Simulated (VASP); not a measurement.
# TePd3 (I4/mmm) in VASP: notebook

The runs below take TePd3 through single point, with r2SCAN.

All numbers are computed with VASP 6.6.1; they aren't measurements. Logs are shortened: lines on timing, memory, paths and dates and some standing lists are left out, and cuts for length are marked.

## (1) The cell of the first run

It takes space group I4/mmm (No. 139, tetragonal). The conventional cell has a = 4.597 Å, b = 4.597 Å, c = 6.535 Å, α = 90.00°, β = 90.00°, γ = 90.00°. Within 3.7 Å of Te (site symmetry 4/mmm) lie 14 Pd at 2.82 to 3.27 Å. Within 3.7 Å of Pd (site symmetry -4m2) lie 4 Te at 2.82 Å and 10 Pd at 2.82 to 3.27 Å. Within 3.7 Å of Pd (site symmetry 4/mmm) lie 8 Pd at 2.82 Å and 6 Te at 3.25 to 3.27 Å.

## (2) Single point, r2SCAN

The input, POSCAR:

```
TePd3
1.0
   -2.2986809100      2.2986809100      3.2676985100
    2.2986809100     -2.2986809100      3.2676985100
    2.2986809100      2.2986809100     -3.2676985100
Te Pd
1 3
Direct
    0.0000000000      0.0000000000      0.0000000000
    0.7500000000      0.2500000000      0.5000000000
    0.2500000000      0.7500000000      0.5000000000
    0.5000000000      0.5000000000      0.0000000000
```

The input, INCAR.step1:

```
PREC = Accurate
ENCUT = 520
ISMEAR = 0
SIGMA = 0.1
LREAL = F
LASPH = T
NELM = 60
NBANDS = 26
GGA = PE
ALGO = Normal
EDIFF = 1E-4
LWAVE = T
LCHARG = F
```

The input, INCAR.step2:

```
PREC = Accurate
ENCUT = 520
EDIFF = 1E-6
ISMEAR = 0
SIGMA = 0.1
LREAL = F
LASPH = T
NELM = 60
ALGO = Normal
ISIF = 2
LWAVE = F
LCHARG = F
METAGGA = R2SCAN
LMIXTAU = T
NBANDS = 26
ISTART = 1
```

The input, KPOINTS:

```
regular mesh
0
Gamma
  2 2 2
```

Potentials or basis: VASP PAW PBE potentials, release 64 (Te, Pd).

Started as:

```sh
cat potpaw_PBE.64/Te/POTCAR potpaw_PBE.64/Pd/POTCAR > POTCAR
cp INCAR.step1 INCAR
mpirun -np 1 vasp_std > vasp.out
cp INCAR.step2 INCAR
mpirun -np 1 vasp_std > vasp.out
```

OUTCAR:

```text
PREC = Accurate
   ENCUT = 520
   EDIFF = 1E-6
   ISMEAR = 0
   LREAL = F
   LASPH = T
   NELM = 60
   ISIF = 2
   METAGGA = R2SCAN
   ISTART = 1

 ion  position               nearest neighbor table
   1  0.000  0.000  0.000-   2 2.82   3 2.82   2 2.82   3 2.82   2 2.82   3 2.82   2 2.82   3 2.82
                             4 3.25   4 3.25   4 3.25   4 3.25   4 3.27   4 3.27
   2  0.750  0.250  0.500-   4 2.82   1 2.82   1 2.82   4 2.82   1 2.82   4 2.82   4 2.82   1 2.82
                             3 3.25   3 3.25   3 3.25   3 3.25   3 3.27   3 3.27
   3  0.250  0.750  0.500-   1 2.82   4 2.82   1 2.82   4 2.82   1 2.82   4 2.82   1 2.82   4 2.82
                             2 3.25   2 3.25   2 3.25   2 3.25   2 3.27   2 3.27
   4  0.500  0.500  0.000-   3 2.82   2 2.82   2 2.82   3 2.82   2 2.82   3 2.82   3 2.82   2 2.82
                             1 3.25   1 3.25   1 3.25   1 3.25   1 3.27   1 3.27

  LATTYP: Found a body centered tetragonal cell.
 ALAT       =     4.5973618200
 C/A-ratio  =     1.4215537684

  Lattice vectors:

 A1 = (  -2.2986809100,   2.2986809100,   3.2676985100)
 A2 = (   2.2986809100,  -2.2986809100,   3.2676985100)
 A3 = (   2.2986809100,   2.2986809100,  -3.2676985100)

Analysis of symmetry for initial positions (statically):
=====================================================================
 Subroutine PRICEL returns:
 Original cell was already a primitive cell.

 Routine SETGRP: Setting up the symmetry group for a
 body centered tetragonal supercell.

 Subroutine GETGRP returns: Found 16 space group operations
 (whereof 16 operations were pure point group operations)
 out of a pool of 16 trial point group operations.

The static configuration has the point symmetry D_4h.

Analysis of symmetry for dynamics (positions and initial velocities):
=====================================================================
 Subroutine PRICEL returns:
 Original cell was already a primitive cell.

 Routine SETGRP: Setting up the symmetry group for a
 body centered tetragonal supercell.

 Subroutine GETGRP returns: Found 16 space group operations
 (whereof 16 operations were pure point group operations)
 out of a pool of 16 trial point group operations.

The dynamic configuration has the point symmetry D_4h.

 Subroutine INISYM returns: Found 16 space group operations
 (whereof 16 operations are pure point group operations),
 and found     1 'primitive' translations

----------------------------------------------------------------------------------------

                                     Primitive cell

  volume of cell :      69.0652

  direct lattice vectors                    reciprocal lattice vectors
    -2.298680910  2.298680910  3.267698510     0.000000000  0.217516054  0.153012892
     2.298680910 -2.298680910  3.267698510     0.217516054  0.000000000  0.153012892
     2.298680910  2.298680910 -3.267698510     0.217516054  0.217516054  0.000000000

  length of vectors
     4.609308126  4.609308126  4.609308126     0.265943939  0.265943939  0.307614153

  position of ions in fractional coordinates (direct lattice)
     0.000000000  0.000000000  0.000000000
     0.750000000  0.250000000  0.500000000
     0.250000000  0.750000000  0.500000000
     0.500000000  0.500000000  0.000000000

  ion indices of the primitive-cell ions
   primitive index   ion index
                 1           1
                 2           2
                 3           3
                 4           4

----------------------------------------------------------------------------------------

 KPOINTS: regular mesh

Automatic generation of k-mesh.
 Grid dimensions read from file:
 generate k-points for:    2    2    2

 Generating k-lattice:

  Cartesian coordinates                     Fractional coordinates (reciprocal lattice)
     0.000000000  0.108758027  0.076506446     0.500000000  0.000000000 -0.000000000
     0.108758027  0.000000000  0.076506446     0.000000000  0.500000000 -0.000000000
     0.108758027  0.108758027  0.000000000     0.000000000  0.000000000  0.500000000

  Length of vectors
     0.132971970  0.132971970  0.153807077

  Shift w.r.t. Gamma in fractional coordinates (k-lattice)
     0.000000000  0.000000000  0.000000000

 Subroutine IBZKPT returns following result:
 ===========================================

 Found      4 irreducible k-points:

 Following reciprocal coordinates:
            Coordinates               Weight
  0.000000  0.000000  0.000000      1.000000
  0.500000  0.000000 -0.000000      4.000000
  0.500000  0.500000 -0.000000      2.000000
  0.500000  0.500000  0.500000      1.000000
   k-points           NKPTS =      4   k-points in BZ     NKDIM =      4   number of bands    NBANDS=     26
   number of dos      NEDOS =    301   number of ions     NIONS =      4
   total plane-waves  NPLWV =  46656
   dimension x,y,z NGX =    36 NGY =   36 NGZ =   36
   dimension x,y,z NGXF=    72 NGYF=   72 NGZF=   72
   ions per type =               1   3
   NGX,Y,Z   is equivalent  to a cutoff of  12.98, 12.98, 12.98 a.u.
   NGXF,Y,Z  is equivalent  to a cutoff of  25.97, 25.97, 25.97 a.u.
 SYSTEM =  unknown system
   PREC   = accura    normal or accurate (medium, high low for compatibility)
   ISTART =      1    job   : 0-new  1-cont  2-samecut
   ICHARG =      0    charge: 1-file 2-atom 10-const
   ISPIN  =      1    spin polarized calculation?
   LNONCOLLINEAR =      F non collinear calculations
   LSORBIT =      F    spin-orbit coupling
   LASPH  =      T    aspherical Exc in radial PAW
   ENCUT  =  520.0 eV  38.22 Ry    6.18 a.u.   8.57  8.57  8.57*2*pi/ulx,y,z
   NELM   =     60;   NELMIN=  2; NELMDL=  0     # of ELM steps
   EDIFF  = 0.1E-05   stopping-criterion for ELM
   LREAL  =      F    real-space projection
   EDIFFG = 0.1E-04   stopping-criterion for IOM
   NSW    =      0    number of steps for IOM
   IBRION =     -1    ionic relax: 0-MD 1-quasi-New 2-CG
   NFREE  =      0    steps in history (QN), initial steepest desc. (CG)
   ISIF   =      2    stress and relaxation
   ISYM   =      2    0-nonsym 1-usesym 2-fastsym
   POTIM  = 0.5000    time-step for ionic-motion
   TEBEG  =    0.0;   TEEND  =   0.0 temperature during run
   PSTRESS=    0.0 pullay stress
   NELECT =      36.0000    total number of electrons
   NUPDOWN=      -1.0000    fix difference up-down
   EMIN   =  10.00;   EMAX   =-10.00  energy-range for DOS
   EFERMI =   0.00;   METHOD = LEGACY
   ISMEAR =     0;   SIGMA  =   0.10  broadening in eV -4-tet -1-fermi 0-gaus
   EFERMI_NEDOS =   21; number of points for ismear=-14 and -15
   IALGO  =     38    algorithm
   IMIX   =      4    mixing-type and parameters
     AMIX     =   0.40;   BMIX     =  1.00
     AMIX_MAG =   1.60;   BMIX_MAG =  1.00
  volume/ion in A,a.u.               =      17.27       116.52
  Fermi-wavevector in a.u.,A,eV,Ry     =   1.317516  2.489744 23.617650  1.735848
  Thomas-Fermi vector in A             =   2.447551
   LORBIT       =      0    0 simple, 1 ext, 2 COOP (PROOUT), +10 PAW based schemes
   METAGGA = R2SCAN    functional components
   LHFCALC =     F    Hartree Fock is set to
   AEXX    =    0.0000 exact exchange contribution
   IVDW    =     0    specifies the selected vdW correction
   LEPSILON=     F    determine dielectric tensor
   LRPA    =     F    only Hartree local field effects (RPA)
 non-spin polarized calculation
 Gauss-broadening in eV      SIGMA  =   0.10
  energy-cutoff  :      520.00
  volume of cell :       69.07
 maximum number of plane-waves:      1868
 NGX is ok and might be reduce to    36
   NGX = 17   NGY = 17   NGZ = 17

 number of electron      36.0000001 magnetization

 Free energy of the ion-electron system (eV)
  ---------------------------------------------------
  ext. energy  EPLUGINS =         0.00000000
  ---------------------------------------------------
  free energy    TOTEN  =       -95.30350852 eV

  energy without entropy =      -95.27518212  energy(sigma->0) =      -95.28934532

 E-fermi :  10.6986     XC(G=0): -13.1051

 val. band max:        8.9841925266   @ k =   0.5000   0.5000   0.5000
 cond. band min:      10.6986584294   @ k =   0.5000   0.0000  -0.0000
 fundamental gap:      1.7144659028
 Fermi energy:        10.6985724599

 k-point     1 :       0.0000    0.0000    0.0000
  band No.  band energies     occupation
      1      -3.5943      2.00000
      2       4.2674      2.00000
      3       4.2696      2.00000
      4       4.2696      2.00000
      5       5.3558      2.00000
      6       5.3606      2.00000
[... 18 lines left out ...]
     25      17.6178      0.00000
     26      17.6739      0.00000

 k-point     2 :       0.5000    0.0000   -0.0000
  band No.  band energies     occupation
      1      -2.9215      2.00000
      2       3.1559      2.00000
      3       4.3136      2.00000
      4       4.3155      2.00000
      5       6.1545      2.00000
      6       6.2329      2.00000
[... 18 lines left out ...]
     25      19.8479      0.00000
     26      19.8662      0.00000

 k-point     3 :       0.5000    0.5000   -0.0000
  band No.  band energies     occupation
      1      -2.8056      2.00000
      2       3.2232      2.00000
      3       5.2517      2.00000
      4       5.2663      2.00000
      5       5.3936      2.00000
      6       5.7009      2.00000
[... 18 lines left out ...]
     25      20.2994      0.00000
     26      20.3385      0.00000

 k-point     4 :       0.5000    0.5000    0.5000
  band No.  band energies     occupation
      1      -2.8099      2.00000
      2       3.2146      2.00000
      3       5.2774      2.00000
      4       5.2774      2.00000
      5       5.3951      2.00000
      6       5.6833      2.00000
[... 18 lines left out ...]
     25      20.3320      0.00000
     26      20.4062      0.00000

------------------------ aborting loop because EDIFF is reached ----------------------------------------

  FORCE on cell =-STRESS in cart. coord.  units (eV):
  Direction    XX          YY          ZZ          XY          YZ          ZX
  --------------------------------------------------------------------------------------
  -------------------------------------------------------------------------------------
  Total       -2.4597442     -2.4597442     -2.5417943      0.0000000     -0.0000000      0.0000000
  in kB      -57.0612371    -57.0612371    -58.9646365      0.0000000     -0.0000000      0.0000000
  external PRESSURE =     -57.6957036 kB  Pullay stress =       0.0000000 kB

 VOLUME and BASIS-vectors are now :
 -----------------------------------------------------------------------------
  energy-cutoff  :      520.00
  volume of cell :       69.07
      direct lattice vectors                 reciprocal lattice vectors
    -2.298680910  2.298680910  3.267698510     0.000000000  0.217516054  0.153012892
     2.298680910 -2.298680910  3.267698510     0.217516054  0.000000000  0.153012892
     2.298680910  2.298680910 -3.267698510     0.217516054  0.217516054  0.000000000

 POSITION                                       TOTAL-FORCE (eV/Angst)
 -----------------------------------------------------------------------------------
      0.00000      0.00000      0.00000         0.000000     -0.000000     -0.000000
      0.00000      2.29868      1.63385         0.000000      0.000000     -0.000000
      2.29868      0.00000      1.63385        -0.000000     -0.000000      0.000000
      0.00000      0.00000      3.26770         0.000000     -0.000000     -0.000000
 -----------------------------------------------------------------------------------
    total drift:                               -0.000000      0.000000      0.000000

  FREE ENERGIE OF THE ION-ELECTRON SYSTEM (eV)
  ---------------------------------------------------
  free  energy   TOTEN  =       -95.3035085191 eV

  energy  without entropy=      -95.2751821172  energy(sigma->0) =      -95.28934532
```

It used 110 s of CPU time on 1 thread of AMD EPYC 7R13 Processor (Zen 3), with other jobs on the host.

What came out:

```yaml
Free_energy: -95.3035 eV
Pressure: -5.8 GPa
Band_gap_on_the_k_mesh: zero (band 18 reaches 10.91 eV, above the bottom of band 19 at 8.98 eV)
```

Stress tensor (GPa, compression positive):
```
-5.71  0.00  0.00
 0.00 -5.71  0.00
 0.00  0.00 -5.90
```

Levels at points of the mesh, in eV from the Fermi level:
```csv
k point,band 16,band 17,band 18,band 19,band 20,band 21
"(0.00, 0.00, 0.00)",-1.96,-1.94,0.21,0.24,0.24,4.52
"(0.50, 0.00, 0.00)",-2.04,-1.93,0.00,0.54,0.55,3.49
"(0.50, 0.50, 0.00)",-2.30,-2.01,-1.73,-1.72,1.01,3.03
"(0.50, 0.50, 0.50)",-2.28,-2.07,-1.71,-1.71,1.03,3.08
```

Caveat: the k points lie up to 0.97 Å⁻¹ apart; the PAW data sets were made with another functional, which shifts forces and pressure a little; spin-orbit coupling is left out, which moves the levels of the heavy elements.

[end of part 1 of 2]
